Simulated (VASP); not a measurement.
# HCl on the (0 0 1) face of TiS2, part 2 of 2

Aim: how strongly HCl binds to the (0 0 1) face of TiS2, and how it shifts the vacuum level. The molecule starts over a hollow site, tilted. The start is a cell from a database of measured crystal structures.

VASP 6.6.1, plane waves and PAW; the level of theory is named at each step.

So far. Step 4 (The free molecule): Energy at zero smearing: -6.10640 eV. Step 5 (Relaxing the adsorbed molecule): The run ended after 57 ionic steps, 1.346 eV below its first step, once the forces on the free atoms met EDIFFG = -0.03.

The database entry behind the starting cell is an old determination (1949), so it need not match the best structure at ambient conditions.

**6. Potential and states with the molecule**

A static run like the clean slab's shows how the vacuum level shifts, by charge transfer, by any dipole of the adsorbate and by the slab's own rearrangement.

Contents of INCAR:

```
SYSTEM = Ti4HS8Cl
PREC = Normal
ENCUT = 300
EDIFF = 1E-06
NELM = 120
ISMEAR = 0
SIGMA = 0.05
LREAL = Auto
ALGO = Fast
GGA = RE
IVDW = 12
LORBIT = 11
LWAVE = .FALSE.
LCHARG = .TRUE.
NCORE = 4
IDIPOL = 3
LDIPOL = .TRUE.
DIPOL = 0.5 0.5 0.462
LVHAR = .TRUE.
LVACPOTAV = .TRUE.
NEDOS = 1500
```

Contents of POSCAR:

```
Ti4HS8Cl
1.0
    6.8240011452      0.0000000000      0.0000000000
   -3.4120005726      5.9097583472      0.0000000000
    0.0000000000      0.0000000000     22.0599000000
S Ti Cl H
8 4 1 1
Direct
    0.3333333300      0.1666666700      0.3667287700
    0.3333333300      0.6666666700      0.3667287700
    0.8333333300      0.1666666700      0.3667287700
    0.8333333300      0.6666666700      0.3667287700
    0.1701205660      0.3375889831      0.4960413803
    0.1621614987      0.8320263567      0.4958858591
    0.6667538542      0.3287253893      0.4954606061
    0.6662349127      0.8332185422      0.4949079837
    0.9997969895      0.9838742324      0.4311099497
    0.9990358400      0.4997845910      0.4314940485
    0.5153071992      0.0143667908      0.4305782783
    0.4842397629      0.4998878364      0.4311654628
    0.7896414164      0.6054814601      0.6366539073
    0.9486741070      0.7932435853      0.6585442788
```

Contents of KPOINTS:

```
Automatic mesh
0
Gamma
3 3 1
0 0 0
```

Potentials, in the order of the species: S, Ti, Cl and H (PBE family, release 64).

The run is started by

```
$ mpirun -np 4 vasp_std
```

The job ended after 28 s (4 MPI ranks of Intel Xeon Platinum 8259CL at 2.50GHz (Skylake/Cascade Lake), shared host; peak memory 0.69 GiB; 1.8 min of CPU time).

This step gave:

* electronic cycles: 32
* Fermi energy: -2.952 eV
* dipole moment: 0, 0, -0.08696 e·Å
* vacuum levels: 2.439, 2.83 eV
* ionisation potential: 5.535 eV
* electron affinity: 5.248 eV

The density of states has structure finer than the step of the table below, so its rows give means over 0.5 eV, whole bins alone (the curve runs from -12.0 to 2.71 eV). Peaks (eV: height): total -11.83: 55.1, -11.65: 38.3, -3.78: 32.6, -2.31: 37.9; S s -11.83: 36.4, -11.65: 25.8; S p -3.78: 12.1, -1.62: 12.7, -1.15: 13.1, -0.68: 12.5; Ti s -4.43: 3.37, -4.11: 1.28, -3.98: 1.41, -3.46: 1.49; Ti p -3.78: 3.47, -2.69: 1.68, -1.62: 2.44, -1.15: 2.66.

Table of density of states by energy, zero at the valence-band top; means over each step; 7 of 8 lines; values in states/eV/cell:

```csv
energy (eV),total,S s,S p,Ti s,Ti p,Ti d,Cl p
-11.5,8.99,6.07,0.0367,0.00670,0.325,0.451,1.5e-4
-11.0,0,0,0,0,0,0,0
-10.5,0,0,0,0,0,0,0
-10.0,0,0,0,0,0,0,0
-9.5,0,0,0,0,0,0,0
-9.0,0,0,0,0,0,0,0
-8.5,0,0,0,0,0,0,0
-8.0,0,0,0,0,0,0,0
-7.5,0,0,0,0,0,0,0
-7.0,0,0,0,0,0,0,0
-6.5,6.1e-5,0,0,0,0,0,3.0e-5
-6.0,3.97,9.1e-4,0.00871,0.00133,0.00106,0.00229,1.90
-5.5,0,0,0,0,0,0,0
-5.0,1.34,0.00605,0.435,0.204,7.9e-4,0.167,0.00108
-4.5,5.84,0.0738,1.95,0.710,0.112,0.745,0.00693
-4.0,13.6,0.194,4.72,0.629,1.01,1.74,0.0372
-3.5,9.72,0.239,3.45,0.562,0.553,1.45,0.0343
-3.0,8.14,0.0369,2.85,0.0501,0.284,2.15,0.143
-2.5,27.8,0.128,8.11,0.184,0.901,6.65,3.89
-2.0,11.7,0.126,4.18,0.243,0.485,2.36,0.886
-1.5,10.2,0.157,4.60,0.0937,0.762,1.20,0.0698
-1.0,9.72,0.0477,4.94,0.0177,0.885,0.613,0.0432
-0.5,5.09,0.00307,2.41,0.00658,0.293,0.776,0.0253
0.0,0.961,0.00540,0.341,0.00916,0.0251,0.352,3.4e-4
0.5,5.16,0.0336,0.569,0.0769,0.0334,3.49,0.00184
1.0,10.4,0.0366,0.931,0.0845,0.145,7.63,0.00300
1.5,11.9,0.00827,1.49,0.0411,0.183,8.64,0.00473
2.0,4.56,0.00293,0.485,0.00496,0.0682,3.49,0.00234
```

Zero at the Fermi level. Table of planar average of the electrostatic potential by height:

```csv
height (Å),planar average of the electrostatic potential (eV)
0,5.78
1,5.78
2,5.78
3,5.78
4,5.78
5,5.78
6,5.72
7,4.38
8,-11.2
9,-3.26
10,-3.23
11,-11.4
12,4.22
13,5.32
14,1.33
15,4.79
16,5.37
17,5.39
18,5.39
19,5.39
20,5.39
21,5.50
```

Density of states in the PAW spheres, an atom over height of the layer and energy from the Fermi level.

Ten even steps from '0' (0.00 states/eV) to '9' (3.83 states/eV), each cell a mean:
```
02000
00000
00000
10100
10100
11100
11100
23290
24250
12100
01000
22200
11100
00000
00000
00000
00000
00062
00000
00000
00000
00000
```
Columns: height of the layer (Å) from 8.1 to 14.5 (not evenly spaced); rows upwards: energy from the Fermi level (eV) from -7.9 to 0.5.

Force by atom:

```csv
atom,x (eV/Å),y (eV/Å),z (eV/Å),size
S1,-0.031,-0.001,0.071,0.078
S2,0.023,-0.204,-0.025,0.207
S3,-0.132,0.070,-0.038,0.154
S4,0.138,0.102,-0.008,0.171
S5,-0.009,-0.007,0.003,0.012
S6,-0.005,0.003,0.003,0.007
S7,0.002,-0.002,-0.006,0.007
S8,0.006,0.008,0.000,0.011
Ti9,-0.006,0.008,0.005,0.011
Ti10,0.011,-0.002,-0.006,0.013
Ti11,-0.003,0.001,0.004,0.005
Ti12,-0.003,0.000,-0.005,0.006
Cl13,0.011,0.011,0.008,0.017
H14,-0.003,0.011,-0.005,0.013
```

Valence density in the ca plane at fractional y = 0.014, with atoms of Ti within 0.2 Å of it. It is the smooth field of the valence electrons, not physical close to the nuclei.

Ten even steps from '0' (0.00 × 1e-1 e/Å³) to '9' (9.97 × 1e-1 e/Å³), each cell a mean:
```
00000000001136642100000000000000000000000000
00000000012223221110000000000000000000000000
00000000134321112221000000000000000000000000
00000001245532112332100000000000000000000000
00000001246532122332100000000000000000000000
00000000134432112321000000000000000000000000
00000000112233322211000000000000000000000000
00000000001136752110000000000000000000000000
00000000000138962100000000000000000000000000
00000000001136752100000000000000000000000000
00000000012223321110000000000000000000000000
00000000134421112221000000000000000000000000
00000001245532112332100000000000000000000000
00000001246532112332100000000000000000000000
00000000134432112321100000000000000000000000
00000000112233222211000000000000000000000000
00000000001136642110000000000000000000000000
00000000000138962100000000000000000000000000
```
Columns run along c (16.0 Å, from fractional 0.20 to 0.93 of the cell), rows up along a (6.8 Å). Atoms in or near the plane, at fractional coordinates: Ti at (0.43, 0.00), Ti at (0.43, 0.52).

Electrostatic potential energy in the ca plane at fractional y = 0.014, with atoms of Ti within 0.2 Å of it. With pseudopotentials it is smooth inside the atoms' cores, unlike the true potential.

Ten even steps from '0' (-13 eV) to '9' (3 eV), each cell a mean:
```
99999999986300001479999999999999999999999999
99999999886520013678999999999999999999999999
99999999765554346678999999999999999999999999
99999998631356676557899999999999999999999999
99999998631356666556899999999999999999999999
99999999754443345667899999999999999999999999
99999999876420013678999999999999999999999999
99999999986300001478999999999999999999999999
99999999986200000479999999999999999999999999
99999999986300001479999999999999999999999999
99999999886420013678999999999999999999999999
99999999765544345678999999999999999999999999
99999998631356676657899999999999999999999999
99999998631356666556899999999999999999999999
99999999754444345667899999999999999999999999
99999999876420013678999999988999999999999999
99999999986300001478999999988899999999999999
99999999986200000478999999998999999999999999
```
Columns run along c (16.0 Å, from fractional 0.20 to 0.93 of the cell; values clipped at the 3rd and 97th percentile), rows up along a (6.8 Å). Atoms in or near the plane, at fractional coordinates: Ti at (0.43, 0.00), Ti at (0.43, 0.52).

The map of layer states is cut here 0.5 eV above the Fermi level, so it leaves out the states above that.

At the end the adsorbate's closest contact with the slab is Cl-S at 3.52 Å, 1.64 Å to the side of the slab's atom, and its lowest atom lies 3.10 Å above the highest atom of the slab.

The vacuum levels are read from the flat parts of the potential; the two faces differ by 0.39 eV, the step that the slab's dipole of -0.087 e·Å makes.

VASP counts the dipole in electrons times Å, so a positive number points the physical dipole along −c.

The program found no field-free point at its default tolerance, but its printed level agrees with the flat part of the planar average.

**7. Putting the energies together**

This step: slab, revPBE + D3(BJ); plane waves and PAW (VASP 6.6.1).

This step runs nothing: it gathers the runs above.

Numbers from this step:

```
adsorption energy                                  : -0.2437 eV
shortest molecule-surface distance                 : 3.520 Å
nearest pair                                       : Cl-S
change of the upper vacuum level against the lower : -0.387 eV
```

Adsorption energy = -88.439 eV (slab with the molecule) less -82.089 eV (clean slab) less -6.106 eV (free molecule), all at zero smearing; the cell's area is 40.3 Å².

**8. Outcome**

| Property | Result |
| --- | --- |
| adsorption energy | -0.244 eV |
| shortest molecule-surface distance | 3.52 Å |
| nearest pair | Cl-S |
| change of the upper vacuum level against the lower | -0.387 eV |

HCl binds by 0.24 eV, with Cl-S at 3.52 Å as the closest contact, and the upper vacuum level falls by 0.39 eV. At the end the adsorbate's closest contact with the slab is Cl-S at 3.52 Å, 1.64 Å to the side of the slab's atom, and its lowest atom lies 3.10 Å above the highest atom of the slab. The most stretched bond, Cl-H, goes from 1.29 Å in the free molecule to 1.29 Å, so the molecule stays whole. The closest contact is 1.70 times the sum of the covalent radii, too long for a chemical bond. All runs with the molecule are without spin. The energy includes any attraction or repulsion between the molecule and its images. The energy holds no zero-point or thermal part and belongs to this coverage, this thin slab and the geometry reached, which no test shows to be a minimum. The cell in the plane was kept as given and was not relaxed here. One of the two slabs has a clear gap and the other none or next to none, so the change given is that of the upper vacuum level against the lower one. The clean slab kept its symmetry, so a distortion of the slab may have come with the molecule and entered the energy. The slab is a single thin layer, with no crystal below it.

[Lines on the potential files, build, host, timing and source positions are cut from VASP's logs without a mark.]

[Logs are printed without paths, hosts, clocks, repeated set-up lines and the standing remarks that a program may print on its own settings, such as how far it seeks lower states.]

[Hosts, paths, dates, database ids (printed as entryN), source tags and the programs' standing remarks are cut or masked in the printed files.]

[Runs that stopped without an error message from VASP are left out.]

[In band tables of VASP the shares of atoms and orbitals are scaled to a sum of 1 inside the atoms' spheres.]
